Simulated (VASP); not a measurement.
Wanted: the native input for a VASP 6.6.1 run.

```
Task                   : single point
Functional             : LDA
Potentials or basis    : VASP PAW LDA potentials, release 64 (Ca_sv, Ga_d, Si, H)
Cutoff                 : 520 eV
k mesh                 : 12 × 12 × 8
Occupations            : gaussian, width 0.03 eV
Spin                   : no spin polarisation
Dipole correction      : no
Further INCAR settings : ALGO = Fast; EDIFF = 1e-06; NBANDS = 22
```

The structure of CaGaSiH lies in POSCAR:

```
CaGaSiH
1.0
    4.0911015028      0.0000000000      0.0000000000
   -2.0455507514      3.5429978309      0.0000000000
    0.0000000000      0.0000000000      4.7628000000
Ca Ga Si H
1 1 1 1
Direct
    0.3333333333      0.6666666667      0.0000000000
    0.0000000000      0.0000000000      0.5568000000
    0.6666666667      0.3333333333      0.4337000000
    0.0000000000      0.0000000000      0.9250000000
```

The input as run:

INCAR

```
SYSTEM = CaGaSiH
ALGO = Fast
EDIFF = 1E-6
ENCUT = 520
ISIF = 2
ISMEAR = 0
LASPH = .True.
LCHARG = .False.
LREAL = .False.
LWAVE = .False.
NBANDS = 22
NELM = 60
PREC = Accurate
SIGMA = 0.03
```

KPOINTS

```
k-points
0
Gamma
  12 12 8
  0 0 0
```

Potentials or basis: VASP PAW LDA potentials, release 64 (Ca_sv, Ga_d, Si, H).

Run with:

```bash
$ cat potpaw_LDA.64/Ca_sv/POTCAR potpaw_LDA.64/Ga_d/POTCAR potpaw_LDA.64/Si/POTCAR potpaw_LDA.64/H/POTCAR > POTCAR
$ mpirun -np 1 vasp_std > vasp.out
```

Results of the run:

```json
{"Pressure": "-4.3 GPa", "Largest force": "0.039 eV/Å", "Band gap on the k mesh": "0.11 eV, indirect (least direct gap 1.25 eV)"}
```

Wall time 3.4 min on 1 thread of Intel(R) Xeon(R) Platinum 8488C (Sapphire Rapids), on a shared host, peak memory 0.33 GiB.
